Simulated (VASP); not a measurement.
# NbCrP: the relaxed cell at several levels

Which functional gives the lattice of NbCrP as experiment finds it, and is a dearer one worth its cost? The levels: LDA, PBEsol, r2SCAN, r2SCAN + rVV10, PBEsol + D3(BJ), BLYP + D3(BJ) and AM05. The start is a computed cell from the Materials Project.

Calculated with VASP 6.6.1; LDA, spin-polarised from a ferromagnetic start; plane waves and PAW (Nb_sv, Cr_pv, P), in the first sound run; inputs show where later runs differ.

**What experiment says.**

For NbCrP, orthorhombic TiNiSi-type (Sn-flux grown twinned crystal, 300 K), “First-order phase transition to a nonmagnetic ground state in nonsymmorphic NbCrP” (2020, arxiv:2011.03229) gives, by single-crystal x-ray diffraction: lattice constant a (a, Pnma setting) 6.2275 ± 0.0006 Å [twinned Sn-flux crystal, refined composition NbCr0.995P; room temperature]; lattice constant b (b, Pnma setting) 3.5255 ± 0.0003 Å [twinned Sn-flux crystal, refined composition NbCr0.995P; room temperature]; lattice constant c (c, Pnma setting) 7.3775 ± 0.0006 Å [twinned Sn-flux crystal, refined composition NbCr0.995P; room temperature].

## (1) The starting structure

Before any relaxation, the start is as follows. It takes space group Pnma (No. 62, orthorhombic). Conventional cell: a = 6.288 Å, b = 3.536 Å, c = 7.421 Å, α = 90.00°, β = 90.00°, γ = 90.00°. Nb has 5 P at 2.61 to 2.71 Å and 4 Cr at 2.83 to 2.86 Å nearest. Nearest to Cr lie 4 P at 2.33 to 2.42 Å and 2 Cr at 2.69 Å and 4 Nb at 2.83 to 2.86 Å. P has 4 Cr at 2.33 to 2.42 Å and 5 Nb at 2.61 to 2.71 Å nearest. Farther neighbours are not listed.

## (2) Relaxation with LDA

The start need not lie at this functional's minimum. ISIF = 3 frees volume, shape and positions, and EDIFFG sets the threshold on forces and stress at which the search stops. LDA, the lowest rung, knows the local density alone.

The input, INCAR:

```
SYSTEM = NbCrP
PREC = Accurate
ENCUT = 520
EDIFF = 1E-06
NELM = 100
ISMEAR = -1
SIGMA = 0.05
LREAL = .FALSE.
ALGO = Normal
GGA = CA
NBANDS = 87
ISPIN = 2
MAGMOM = 0 0 0 0 3 3 3 3 0 0 0 0
LASPH = .TRUE.
LMAXMIX = 4
LORBIT = 11
LWAVE = .FALSE.
LCHARG = .FALSE.
KPAR = 8
IBRION = 2
NSW = 60
ISIF = 3
EDIFFG = -0.01
```

The input, POSCAR:

```
NbCrP
1.0
    6.2884547106      0.0000000000      0.0000000000
    0.0000000000      3.5360822200      0.0000000000
    0.0000000000      0.0000000000      7.4213666007
Nb Cr P
4 4 4
Direct
    0.5300557600      0.2500000000      0.8267057800
    0.0300557600      0.2500000000      0.6732942200
    0.9699442400      0.7500000000      0.3267057700
    0.4699442400      0.7500000000      0.1732942300
    0.3570215600      0.7500000000      0.5622066200
    0.1429784400      0.2500000000      0.0622066200
    0.8570215600      0.7500000000      0.9377933800
    0.6429784400      0.2500000000      0.4377933800
    0.2699073200      0.2500000000      0.3705804100
    0.7699073200      0.2500000000      0.1294195900
    0.7300926800      0.7500000000      0.6294195900
    0.2300926800      0.7500000000      0.8705804100
```

The input, KPOINTS:

```
Automatic mesh
0
Gamma
4 6 3
0 0 0
```

PAW data sets: Nb_sv, Cr_pv and P (PBE family, release 64).

On the command line:

```console
> mpirun -np 8 vasp_std
```

The program printed:

```text
[banner, memory and clock lines left out]
running    8 mpi-ranks, on    1 nodes
 distrk:  each k-point on    1 cores,    8 groups
 distr:  one band on    1 cores,    1 groups

 POSCAR found type information on POSCAR NbCrP
 POSCAR found :  3 types and      12 ions
|                                                                             |
|           W    W    AA    RRRRR   N    N  II  N    N   GGGG   !!!           |
|           W    W   A  A   R    R  NN   N  II  NN   N  G    G  !!!           |
|           W    W  A    A  R    R  N N  N  II  N N  N  G       !!!           |
|           W WW W  AAAAAA  RRRRR   N  N N  II  N  N N  G  GGG   !            |
|           WW  WW  A    A  R   R   N   NN  II  N   NN  G    G                |
|           W    W  A    A  R    R  N    N  II  N    N   GGGG   !!!           |
|                                                                             |
|     For optimal performance we recommend to set                             |
|       NCORE = 2 up to number-of-cores-per-socket                            |
|     NCORE specifies how many cores store one orbital (NPAR=cpu/NCORE).      |
|     This setting can greatly improve the performance of VASP for DFT.       |
|     The default, NCORE=1 might be grossly inefficient on modern             |
|     multi-core architectures or massively parallel machines. Do your        |
|     Unfortunately you need to use the default for GW and RPA                |
|     calculations (for HF NCORE is supported but not extensively tested      |
|     yet).                                                                   |
|                                                                             |

|                                                                             |
|               ----> ADVICE to this user running VASP <----                  |
|                                                                             |
|     You enforced a specific xc type in the INCAR file but a different       |
|     [... a line on the potential file left out ...]
|     I HOPE YOU KNOW WHAT YOU ARE DOING!                                     |
|                                                                             |

 LDA part: xc-table for (Slater(with rela. corr.)+CA(PZ))
 , standard interpolation
 POSCAR, INCAR and KPOINTS ok, starting setup
 FFT: planning ... GRIDC
 FFT: planning ... GRID_SOFT
 FFT: planning ... GRID
 WAVECAR not read
 entering main loop
       N       E                     dE             d eps       ncg     rms          rms(c)
DAV:   1     0.158659118865E+04    0.15866E+04   -0.61606E+04  8376   0.151E+03
DAV:   2     0.184680552014E+02   -0.15681E+04   -0.15009E+04  8352   0.551E+02
DAV:   3    -0.116724047735E+03   -0.13519E+03   -0.12555E+03 11905   0.152E+02
DAV:   4    -0.129207231799E+03   -0.12483E+02   -0.12173E+02 12568   0.409E+01
DAV:   5    -0.130210616523E+03   -0.10034E+01   -0.99643E+00 14432   0.983E+00    0.390E+01
DAV:   6    -0.128298336004E+03    0.19123E+01   -0.68609E+01  9917   0.428E+01    0.298E+01
DAV:   7    -0.127088941438E+03    0.12094E+01   -0.55167E+01 10593   0.464E+01    0.261E+01
DAV:   8    -0.120964734708E+03    0.61242E+01   -0.12458E+01 10413   0.186E+01    0.570E+00
DAV:   9    -0.121109740941E+03   -0.14501E+00   -0.15852E+00 12824   0.418E+00    0.292E+00
DAV:  10    -0.121072329076E+03    0.37412E-01   -0.17674E-01 10944   0.169E+00    0.162E+00
DAV:  11    -0.121071009836E+03    0.13192E-02   -0.46205E-02 12424   0.916E-01    0.625E-01
DAV:  12    -0.121071529573E+03   -0.51974E-03   -0.66867E-03 12551   0.359E-01    0.266E-01
DAV:  13    -0.121071858588E+03   -0.32902E-03   -0.10511E-03 11576   0.130E-01    0.141E-01
DAV:  14    -0.121071928683E+03   -0.70095E-04   -0.17274E-04 13406   0.621E-02    0.643E-02
DAV:  15    -0.121071945278E+03   -0.16595E-04   -0.38177E-05 12800   0.260E-02    0.289E-02
DAV:  16    -0.121071947735E+03   -0.24575E-05   -0.77819E-06 11157   0.118E-02    0.114E-02
DAV:  17    -0.121071948091E+03   -0.35535E-06   -0.10206E-06  5313   0.519E-03
   1 F= -.12107195E+03 E0= -.12102129E+03  d E =-.121072E+03  mag=     4.3429
 curvature:   0.00 expect dE= 0.000E+00 dE for cont linesearch  0.000E+00
 trial: gam= 0.00000 g(F)=  0.276E-01 g(S)=  0.231E+01 ort = 0.000E+00 (trialstep = 0.100E+01)
 search vector abs. value=  0.234E+01
 bond charge predicted
       N       E                     dE             d eps       ncg     rms          rms(c)
DAV:   1    -0.158820382440E+03   -0.37748E+02   -0.90764E+02  8408   0.187E+02    0.702E+01
DAV:   2    -0.165063772998E+03   -0.62434E+01   -0.25859E+02  8992   0.102E+02    0.573E+01
DAV:   3    -0.131264238423E+03    0.33800E+02   -0.22489E+02  8838   0.101E+02    0.328E+01
DAV:   4    -0.120033941627E+03    0.11230E+02   -0.33149E+01  9661   0.287E+01    0.138E+01
DAV:   5    -0.119979740429E+03    0.54201E-01   -0.39283E+00 12736   0.690E+00    0.938E+00
DAV:   6    -0.119819215591E+03    0.16052E+00   -0.68403E-01 12665   0.371E+00    0.614E+00
DAV:   7    -0.119838194838E+03   -0.18979E-01   -0.56422E-01 13800   0.310E+00    0.214E+00
DAV:   8    -0.119851276420E+03   -0.13082E-01   -0.83477E-02 14120   0.957E-01    0.102E+00
DAV:   9    -0.119853221826E+03   -0.19454E-02   -0.29446E-02 13872   0.562E-01    0.436E-01
DAV:  10    -0.119855127538E+03   -0.19057E-02   -0.93750E-03 10850   0.502E-01    0.404E-01
DAV:  11    -0.119855185826E+03   -0.58288E-04   -0.17737E-03 13488   0.205E-01    0.307E-01
DAV:  12    -0.119854940288E+03    0.24554E-03   -0.65081E-04 10195   0.137E-01    0.916E-02
DAV:  13    -0.119854928812E+03    0.11476E-04   -0.17157E-04 12176   0.631E-02    0.155E-02
DAV:  14    -0.119854930708E+03   -0.18955E-05   -0.18081E-05 10200   0.201E-02    0.201E-02
DAV:  15    -0.119854931488E+03   -0.78032E-06   -0.21386E-06  7096   0.706E-03
   2 F= -.11985493E+03 E0= -.11979944E+03  d E =0.121702E+01  mag=     0.2877
[... from here on, the cycles between the ionic steps are left out ...]
   3 F= -.12145037E+03 E0= -.12138470E+03  d E =-.378420E+00  mag=     0.0006
   4 F= -.12145477E+03 E0= -.12138963E+03  d E =-.382824E+00  mag=     0.0044
   5 F= -.12145482E+03 E0= -.12138980E+03  d E =-.382869E+00  mag=    -0.0003
   6 F= -.12147952E+03 E0= -.12141628E+03  d E =-.247061E-01  mag=    -0.0010
   7 F= -.12148888E+03 E0= -.12142759E+03  d E =-.340638E-01  mag=    -0.0027
   8 F= -.12150552E+03 E0= -.12144534E+03  d E =-.166420E-01  mag=    -0.0053
   9 F= -.12151281E+03 E0= -.12145395E+03  d E =-.239299E-01  mag=    -0.0064
  10 F= -.12152432E+03 E0= -.12146677E+03  d E =-.115040E-01  mag=    -0.0048
  11 F= -.12153681E+03 E0= -.12148244E+03  d E =-.240036E-01  mag=    -0.0012
  12 F= -.12154036E+03 E0= -.12148662E+03  d E =-.354291E-02  mag=    -0.0004
  13 F= -.12154687E+03 E0= -.12149486E+03  d E =-.100584E-01  mag=    -0.0000
  14 F= -.12154755E+03 E0= -.12149622E+03  d E =-.107353E-01  mag=    -0.0000
  15 F= -.12154974E+03 E0= -.12149881E+03  d E =-.219059E-02  mag=    -0.0000
  16 F= -.12155055E+03 E0= -.12150006E+03  d E =-.300383E-02  mag=     0.0000
  17 F= -.12155100E+03 E0= -.12150039E+03  d E =-.446169E-03  mag=    -0.0000
  18 F= -.12155101E+03 E0= -.12150041E+03  d E =-.455354E-03  mag=     0.0000
  19 F= -.12155139E+03 E0= -.12150079E+03  d E =-.383187E-03  mag=     0.0000
  20 F= -.12155144E+03 E0= -.12150083E+03  d E =-.434015E-03  mag=     0.0000
  21 F= -.12155153E+03 E0= -.12150092E+03  d E =-.879486E-04  mag=     0.0000
  22 F= -.12155154E+03 E0= -.12150093E+03  d E =-.960205E-04  mag=    -0.0000
  23 F= -.12155161E+03 E0= -.12150094E+03  d E =-.694433E-04  mag=    -0.0000
  24 F= -.12155162E+03 E0= -.12150084E+03  d E =-.847252E-04  mag=    -0.0000
  25 F= -.12155163E+03 E0= -.12150088E+03  d E =-.946758E-04  mag=    -0.0000
  26 F= -.12155163E+03 E0= -.12150092E+03  d E =-.936915E-04  mag=     0.0000
  27 F= -.12155164E+03 E0= -.12150091E+03  d E =-.964576E-04  mag=     0.0000
  28 F= -.12155164E+03 E0= -.12150090E+03  d E =-.969942E-04  mag=    -0.0000
  29 F= -.12155167E+03 E0= -.12150088E+03  d E =-.336775E-04  mag=     0.0000
 ZBRENT: can't locate minimum, use default step
 trial-energy change:   -0.000034  1 .order   -0.000035   -0.000040   -0.000031
 step:   1.7686(harm=  1.9830)  dis= 0.00172  next Energy=  -121.551725 (dE=-0.888E-04)
 bond charge predicted
       N       E                     dE             d eps       ncg     rms          rms(c)
DAV:   1    -0.121550668446E+03    0.10016E-02   -0.54618E-02 11896   0.251E+00    0.113E-01
DAV:   2    -0.121551721412E+03   -0.10530E-02   -0.11267E-02  8442   0.440E-01    0.806E-02
DAV:   3    -0.121551759661E+03   -0.38249E-04   -0.75303E-04 11410   0.152E-01    0.720E-02
DAV:   4    -0.121551713070E+03    0.46591E-04   -0.13943E-04 11570   0.703E-02    0.374E-02
DAV:   5    -0.121551702290E+03    0.10780E-04   -0.41453E-05 13570   0.378E-02    0.903E-03
DAV:   6    -0.121551701872E+03    0.41871E-06   -0.41736E-06  8972   0.927E-03
  30 F= -.12155170E+03 E0= -.12150075E+03  d E =-.655042E-04  mag=     0.0000
 curvature:  -1.51 expect dE=-0.112E-03 dE for cont linesearch -0.182E-05
 trial: gam= 0.87733 g(F)=  0.257E-04 g(S)=  0.486E-04 ort =-0.129E-04 (trialstep = 0.621E+00)
 search vector abs. value=  0.159E-03
 reached required accuracy - stopping structural energy minimisation
```

The job ended after 22 min (8 MPI ranks of AMD EPYC 9R45, shared host; peak memory 5 GiB).

The logs omit lines about the potential files and the build; timing stands in the text.

[end of part 1 of 5]

[Lines on the potential files, build, host, timing and source positions are cut from VASP's logs without a mark.]

[Logs are printed without paths, hosts, clocks, repeated set-up lines and the standing remarks that a program may print on its own settings, such as how far it seeks lower states.]

[Hosts, paths, dates, database ids (printed as entryN), source tags and the programs' standing remarks are cut or masked in the printed files.]

[A measured line is paired with the nearest computed mode of its activity, which favours agreement.]

[In band tables of VASP the shares of atoms and orbitals are scaled to a sum of 1 inside the atoms' spheres.]
